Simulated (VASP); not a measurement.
# CuC23 (a cell with a defect) in VASP: single point with PBEsol+U

Aim: the single point of CuC23 (a cell with a defect) with PBEsol+U.

Everything below comes from runs of VASP 6.6.1. Logs are shortened: lines on timing, memory, paths and dates and some standing lists are left out, and cuts for length are marked.

## 1. The crystal as given

The cell holds a defect, 24 atoms: a = 7.566 Å, b = 5.044 Å, c = 5.044 Å, α = 60.00°, β = 60.00°, γ = 60.00°.

## 2. Single point, PBEsol+U

File INCAR:

```
SYSTEM = CuC23
PREC = Accurate
ENCUT = 450
EDIFF = 1E-5
ISMEAR = 0
SIGMA = 0.03
LREAL = Auto
LASPH = .True.
NELM = 120
ALGO = Normal
ISIF = 2
LWAVE = .False.
LCHARG = .False.
LMAXMIX = 4
LDAU = .True.
LDAUTYPE = 2
LDAUL = 2 -1
LDAUU = 5 0
LDAUJ = 0 0
LDAUPRINT = 1
GGA = PS
LORBIT = 11
KPAR = 4
```

File KPOINTS:

```
Automatic mesh
0
Gamma
  3 4 4
  0 0 0
```

File POSCAR:

```
CuC23
1.0
    0.0000000000      5.3503200000      5.3503200000
    3.5668800000      0.0000000000      3.5668800000
    3.5668800000      3.5668800000      0.0000000000
Cu C
1 23
Direct
    0.0000000000      0.0000000000      0.0000000000
    0.0000000000      0.0000000000      0.5000000000
    0.0000000000      0.5000000000      0.0000000000
    0.0000000000      0.5000000000      0.5000000000
    0.3333330000      0.0000000000      0.0000000000
    0.3333330000      0.0000000000      0.5000000000
    0.3333330000      0.5000000000      0.0000000000
    0.3333330000      0.5000000000      0.5000000000
    0.6666670000      0.0000000000      0.0000000000
    0.6666670000      0.0000000000      0.5000000000
    0.6666670000      0.5000000000      0.0000000000
    0.6666670000      0.5000000000      0.5000000000
    0.0833333333      0.1250000000      0.1250000000
    0.0833333333      0.1250000000      0.6250000000
    0.0833333333      0.6250000000      0.1250000000
    0.0833333333      0.6250000000      0.6250000000
    0.4166663333      0.1250000000      0.1250000000
    0.4166663333      0.1250000000      0.6250000000
    0.4166663333      0.6250000000      0.1250000000
    0.4166663333      0.6250000000      0.6250000000
    0.7500003333      0.1250000000      0.1250000000
    0.7500003333      0.1250000000      0.6250000000
    0.7500003333      0.6250000000      0.1250000000
    0.7500003333      0.6250000000      0.6250000000
```

Potentials or basis: VASP PAW PBE potentials, release 64 (Cu, C).

Started as:

```
$ cat potpaw_PBE.64/Cu/POTCAR potpaw_PBE.64/C/POTCAR > POTCAR
$ mpirun -np 4 vasp_std > vasp.out
```

OUTCAR:

```text
SYSTEM = CuC23
   PREC = Accurate
   ENCUT = 450
   EDIFF = 1E-5
   ISMEAR = 0
   LREAL = Auto
   LASPH = .True.
   NELM = 120
   ISIF = 2
   GGA = PS
   LORBIT = 11

 ion  position               nearest neighbor table
   1  0.000  0.000  0.000-  21 1.54  13 1.54  15 1.54  14 1.54
   2  0.000  0.000  0.500-  22 1.54  14 1.54  16 1.54  13 1.54
   3  0.000  0.500  0.000-  23 1.54  15 1.54  16 1.54  13 1.54
   4  0.000  0.500  0.500-  24 1.54  16 1.54  14 1.54  15 1.54
   5  0.333  0.000  0.000-  13 1.54  17 1.54  18 1.54  19 1.54
   6  0.333  0.000  0.500-  14 1.54  18 1.54  17 1.54  20 1.54
[... 16 lines left out ...]
  23  0.750  0.625  0.125-   3 1.54  11 1.54   9 1.54  12 1.54
  24  0.750  0.625  0.625-   4 1.54  12 1.54  11 1.54  10 1.54

  LATTYP: Found a face centered orthorhombic cell.
 ALAT       =     5.0443300714
 B/A-ratio  =     1.7320508076
 C/A-ratio  =     2.4494897428

  Lattice vectors:

 A1 = (   0.0000000000,   5.3503200000,   5.3503200000)
 A2 = (  -3.5668800000,   1.7834400000,   5.3503200000)
 A3 = (   3.5668800000,  -0.0000000000,   3.5668800000)

Analysis of symmetry for initial positions (statically):
=====================================================================
 Subroutine PRICEL returns:
 Original cell was already a primitive cell.

 Routine SETGRP: Setting up the symmetry group for a
 face centered orthorhombic supercell.

 Subroutine GETGRP returns: Found  2 space group operations
 (whereof  2 operations were pure point group operations)
 out of a pool of  8 trial point group operations.

The static configuration has the point symmetry C_1h.

Analysis of symmetry for dynamics (positions and initial velocities):
=====================================================================
 Subroutine PRICEL returns:
 Original cell was already a primitive cell.

 Routine SETGRP: Setting up the symmetry group for a
 face centered orthorhombic supercell.

 Subroutine GETGRP returns: Found  2 space group operations
 (whereof  2 operations were pure point group operations)
 out of a pool of  8 trial point group operations.

The dynamic configuration has the point symmetry C_1h.

 Subroutine INISYM returns: Found  2 space group operations
 (whereof  2 operations are pure point group operations),
 and found     1 'primitive' translations

----------------------------------------------------------------------------------------

                                     Primitive cell

  volume of cell :     136.1403

  direct lattice vectors                    reciprocal lattice vectors
     0.000000000  5.350320000  5.350320000    -0.093452354  0.093452354  0.093452354
     3.566880000  0.000000000  3.566880000     0.140178531 -0.140178531  0.140178531
     3.566880000  3.566880000  0.000000000     0.140178531  0.140178531 -0.140178531

  length of vectors
     7.566495107  5.044330071  5.044330071     0.161864226  0.242796338  0.242796338

  position of ions in fractional coordinates (direct lattice)
     0.000000000  0.000000000  0.000000000
     0.000000000  0.000000000  0.500000000
     0.000000000  0.500000000  0.000000000
     0.000000000  0.500000000  0.500000000
     0.333333000  0.000000000  0.000000000
     0.333333000  0.000000000  0.500000000
[... 16 lines left out ...]
     0.750000333  0.625000000  0.125000000
     0.750000333  0.625000000  0.625000000

  ion indices of the primitive-cell ions
   primitive index   ion index
                 1           1
                 2           2
[... 111 lines left out ...]
   NSW    =      0    number of steps for IOM
   IBRION =     -1    ionic relax: 0-MD 1-quasi-New 2-CG
   NFREE  =      0    steps in history (QN), initial steepest desc. (CG)
   ISIF   =      2    stress and relaxation
   ISYM   =      2    0-nonsym 1-usesym 2-fastsym
   POTIM  = 0.5000    time-step for ionic-motion
   TEBEG  =    0.0;   TEEND  =   0.0 temperature during run
   PSTRESS=    0.0 pullay stress
   NELECT =     103.0000    total number of electrons
   NUPDOWN=      -1.0000    fix difference up-down
   EMIN   =  10.00;   EMAX   =-10.00  energy-range for DOS
   EFERMI =   0.00;   METHOD = LEGACY
   ISMEAR =     0;   SIGMA  =   0.03  broadening in eV -4-tet -1-fermi 0-gaus
   EFERMI_NEDOS =   21; number of points for ismear=-14 and -15
   IALGO  =     38    algorithm
   IMIX   =      4    mixing-type and parameters
     AMIX     =   0.40;   BMIX     =  1.00
     AMIX_MAG =   1.60;   BMIX_MAG =  1.00
  volume/ion in A,a.u.               =       5.67        38.28
  Fermi-wavevector in a.u.,A,eV,Ry     =   1.491735  2.818970 30.276678  2.225273
  Thomas-Fermi vector in A             =   2.604352
   LORBIT       =     11    0 simple, 1 ext, 2 COOP (PROOUT), +10 PAW based schemes
 LDA+U is selected, type is set to LDAUTYPE =  2
   angular momentum for each species LDAUL =     2   -1
   U (eV)           for each species LDAUU =   5.0  0.0
   J (eV)           for each species LDAUJ =   0.0  0.0
   GGA     = PS    functional components
   LHFCALC =     F    Hartree Fock is set to
   AEXX    =    0.0000 exact exchange contribution
   IVDW    =     0    specifies the selected vdW correction
   LEPSILON=     F    determine dielectric tensor
   LRPA    =     F    only Hartree local field effects (RPA)
 non-spin polarized calculation
 Gauss-broadening in eV      SIGMA  =   0.03
  energy-cutoff  :      450.00
  volume of cell :      136.14
 maximum number of plane-waves:      2968
 NGX is ok and might be reduce to    54
   NGX = 27   NGY = 17   NGZ = 17

atom =   1  type =  1  l = 2

 onsite density matrix

spin component  1

  0.9653 -0.0031 -0.0004  0.0035 -0.0001
 -0.0031  0.9667  0.0000 -0.0031 -0.0000
 -0.0004  0.0000  0.9799  0.0003  0.0000
  0.0035 -0.0031  0.0003  0.9653  0.0003
 -0.0001 -0.0000  0.0000  0.0003  0.9799

spin component  2

  0.9653 -0.0031 -0.0004  0.0035 -0.0001
 -0.0031  0.9667  0.0000 -0.0031 -0.0000
 -0.0004  0.0000  0.9799  0.0003  0.0000
  0.0035 -0.0031  0.0003  0.9653  0.0003
 -0.0001 -0.0000  0.0000  0.0003  0.9799

 occupancies and eigenvectors

  o =  0.9617  v =  0.7068  0.0000  0.0270 -0.7068  0.0156  0.0000  0.0000  0.0000  0.0000  0.0000      0.0000  0.0000  0.0000  0.0000  0.0000  0.0000  0.0000  0.0000  0.0000  0.0000
  o =  0.9617  v =  0.0000  0.0000  0.0000  0.0000  0.0000  0.7068  0.0000  0.0270 -0.7068  0.0156      0.0000  0.0000  0.0000  0.0000  0.0000  0.0000  0.0000  0.0000  0.0000  0.0000
  o =  0.9633  v = -0.4384 -0.7846 -0.0027 -0.4384  0.0046  0.0000  0.0000  0.0000  0.0000  0.0000      0.0000  0.0000  0.0000  0.0000  0.0000  0.0000  0.0000  0.0000  0.0000  0.0000
  o =  0.9633  v =  0.0000  0.0000  0.0000  0.0000  0.0000 -0.4384 -0.7846 -0.0027 -0.4384  0.0046      0.0000  0.0000  0.0000  0.0000  0.0000  0.0000  0.0000  0.0000  0.0000  0.0000
  o =  0.9723  v = -0.5545  0.6199 -0.0134 -0.5545  0.0233  0.0000  0.0000  0.0000  0.0000  0.0000      0.0000  0.0000  0.0000  0.0000  0.0000  0.0000  0.0000  0.0000  0.0000  0.0000
  o =  0.9723  v =  0.0000  0.0000  0.0000  0.0000  0.0000 -0.5545  0.6199 -0.0134 -0.5545  0.0233      0.0000  0.0000  0.0000  0.0000  0.0000  0.0000  0.0000  0.0000  0.0000  0.0000
  o =  0.9799  v = -0.0173  0.0125  0.4998 -0.0173 -0.8657  0.0000  0.0000  0.0000  0.0000  0.0000      0.0000  0.0000  0.0000  0.0000  0.0000  0.0000  0.0000  0.0000  0.0000  0.0000
  o =  0.9799  v =  0.0000  0.0000  0.0000  0.0000  0.0000 -0.0173  0.0125  0.4998 -0.0173 -0.8657      0.0000  0.0000  0.0000  0.0000  0.0000  0.0000  0.0000  0.0000  0.0000  0.0000
  o =  0.9800  v =  0.0000  0.0000  0.0000  0.0000  0.0000  0.0221 -0.0000 -0.8656 -0.0221 -0.4998      0.0000  0.0000  0.0000  0.0000  0.0000  0.0000  0.0000  0.0000  0.0000  0.0000
  o =  0.9800  v =  0.0221 -0.0000 -0.8656 -0.0221 -0.4998  0.0000  0.0000  0.0000  0.0000  0.0000      0.0000  0.0000  0.0000  0.0000  0.0000  0.0000  0.0000  0.0000  0.0000  0.0000

 number of electron     103.0000033 magnetization

 Free energy of the ion-electron system (eV)
  ---------------------------------------------------
  ext. energy  EPLUGINS =         0.00000000
  ---------------------------------------------------
  free energy    TOTEN  =      -210.38248630 eV

  energy without entropy =     -210.38058836  energy(sigma->0) =     -210.38153733

 E-fermi :  11.1444     XC(G=0): -13.6292

 val. band max:       11.1256635091   @ k =   0.3333  -0.2500   0.2500
 cond. band min:      11.1549027024   @ k =  -0.3333   0.2500   0.2500
 fundamental gap:      0.0292391933
 Fermi energy:        11.1444326943

 k-point     1 :       0.0000    0.0000    0.0000
  band No.  band energies     occupation
      1     -11.3277      2.00000
      2      -8.4006      2.00000
      3      -8.2398      2.00000
      4      -5.8461      2.00000
      5      -5.8135      2.00000
      6      -5.6630      2.00000
[... 1111 lines left out ...]
     62      18.3634      0.00000
     63      18.3793      0.00000
 [bands above 63 left out]

------------------------ aborting loop because EDIFF is reached ----------------------------------------

  FORCE on cell =-STRESS in cart. coord.  units (eV):
  Direction    XX          YY          ZZ          XY          YZ          ZX
  --------------------------------------------------------------------------------------
  -------------------------------------------------------------------------------------
  Total       26.9037115     26.3857615     26.3857615     -1.3806307      0.9042481     -1.3806307
  in kB      316.6183122    310.5227791    310.5227791    -16.2480536     10.6417099    -16.2480538
  external PRESSURE =     312.5546235 kB  Pullay stress =       0.0000000 kB

 VOLUME and BASIS-vectors are now :
 -----------------------------------------------------------------------------
  energy-cutoff  :      450.00
  volume of cell :      136.14
      direct lattice vectors                 reciprocal lattice vectors
     0.000000000  5.350320000  5.350320000    -0.093452354  0.093452354  0.093452354
     3.566880000  0.000000000  3.566880000     0.140178531 -0.140178531  0.140178531
     3.566880000  3.566880000  0.000000000     0.140178531  0.140178531 -0.140178531

 POSITION                                       TOTAL-FORCE (eV/Angst)
 -----------------------------------------------------------------------------------
      0.00000      0.00000      0.00000        -0.100746      0.146136      0.146136
      1.78344      1.78344      0.00000         0.093296      0.016804     -0.247656
      1.78344      0.00000      1.78344         0.093296     -0.247656      0.016804
      3.56688      1.78344      1.78344         0.246755     -0.021870     -0.021870
      0.00000      1.78344      1.78344         0.076067      0.030507      0.030507
      1.78344      3.56688      1.78344        -0.120071     -0.056155      0.140226
[... 16 lines left out ...]
      2.67516      4.45860      6.24204         0.078153     -0.076566     -0.073639
      4.45860      6.24204      6.24204         0.101562     -0.103693     -0.103693
 -----------------------------------------------------------------------------------
    total drift:                               -0.000226      0.000216      0.000217

  FREE ENERGIE OF THE ION-ELECTRON SYSTEM (eV)
  ---------------------------------------------------
  free  energy   TOTEN  =      -210.3824863017 eV

  energy  without entropy=     -210.3805883561  energy(sigma->0) =     -210.38153733

 total charge

# of ion       s       p       d       tot
------------------------------------------
    1        1.024   1.587   9.666  12.277
    2        0.834   1.719   0.000   2.554
    3        0.834   1.719   0.000   2.554
    4        0.834   1.719   0.000   2.553
    5        0.832   1.729   0.000   2.561
    6        0.829   1.733   0.000   2.563
[... 16 lines left out ...]
   23        0.828   1.741   0.000   2.569
   24        0.828   1.741   0.000   2.569
--------------------------------------------------
tot         20.310  41.607   9.666  71.584
```

Wall time 2.3 min (4 MPI ranks of Intel Xeon Platinum 8375C at 2.90GHz (Ice Lake), shared host); peak memory 0.28 GiB.

Results:

- Free energy: -210.3825 eV
- Largest force: 13.563 eV/Å
- Band gap on the k mesh: none (metal or under the smearing width)
- Valence electrons inside the program's atomic spheres: Cu 12.28; C 2.55, 2.56, 2.57, 2.65, 2.67

Forces in eV/Å, atoms in the order of the input:
```
Cu  -0.101  0.146  0.146
C    0.093  0.017 -0.248
C    0.093 -0.248  0.017
C    0.247 -0.022 -0.022
C    0.076  0.031  0.031
C   -0.120 -0.056  0.140
C   -0.120  0.140 -0.056
C   -0.027 -0.004 -0.004
C   -0.043  0.258  0.258
C   -0.068 -0.046  0.075
C   -0.068  0.075 -0.046
C   -0.043  0.021  0.021
C    7.082  7.499  7.499
C   -7.565 -7.178  7.518
C   -7.565  7.518 -7.178
C   -0.090  0.078  0.078
C   -0.032  0.029  0.029
C    0.170 -0.093 -0.064
C    0.170 -0.064 -0.093
C   -0.118  0.014  0.014
C    7.771 -7.861 -7.861
C    0.078 -0.074 -0.077
C    0.078 -0.077 -0.074
C    0.102 -0.104 -0.104
```

Eigenvalues of the final occupation matrices:
| site | spin | trace | eigenvalues |
| --- | --- | --- | --- |
| site 1 d | 1 | 4.86 | 0.96 0.96 0.97 0.98 0.98 |
| site 1 d | 2 | 4.86 | 0.96 0.96 0.97 0.98 0.98 |

Caveat: the k mesh is coarse (spacing up to 0.38 Å⁻¹), so the values aren't converged; the cutoff is under 1.25 times the usual one of these potentials, so pressure, stress and relaxed cells hold a basis-set (Pulay) error; the pressure on the cell as given is tens of GPa; the PAW data sets were made with another functional, which shifts forces and pressure a little; U without spin polarisation on a metal has little footing; the U is typed as a test and isn't derived for this compound.
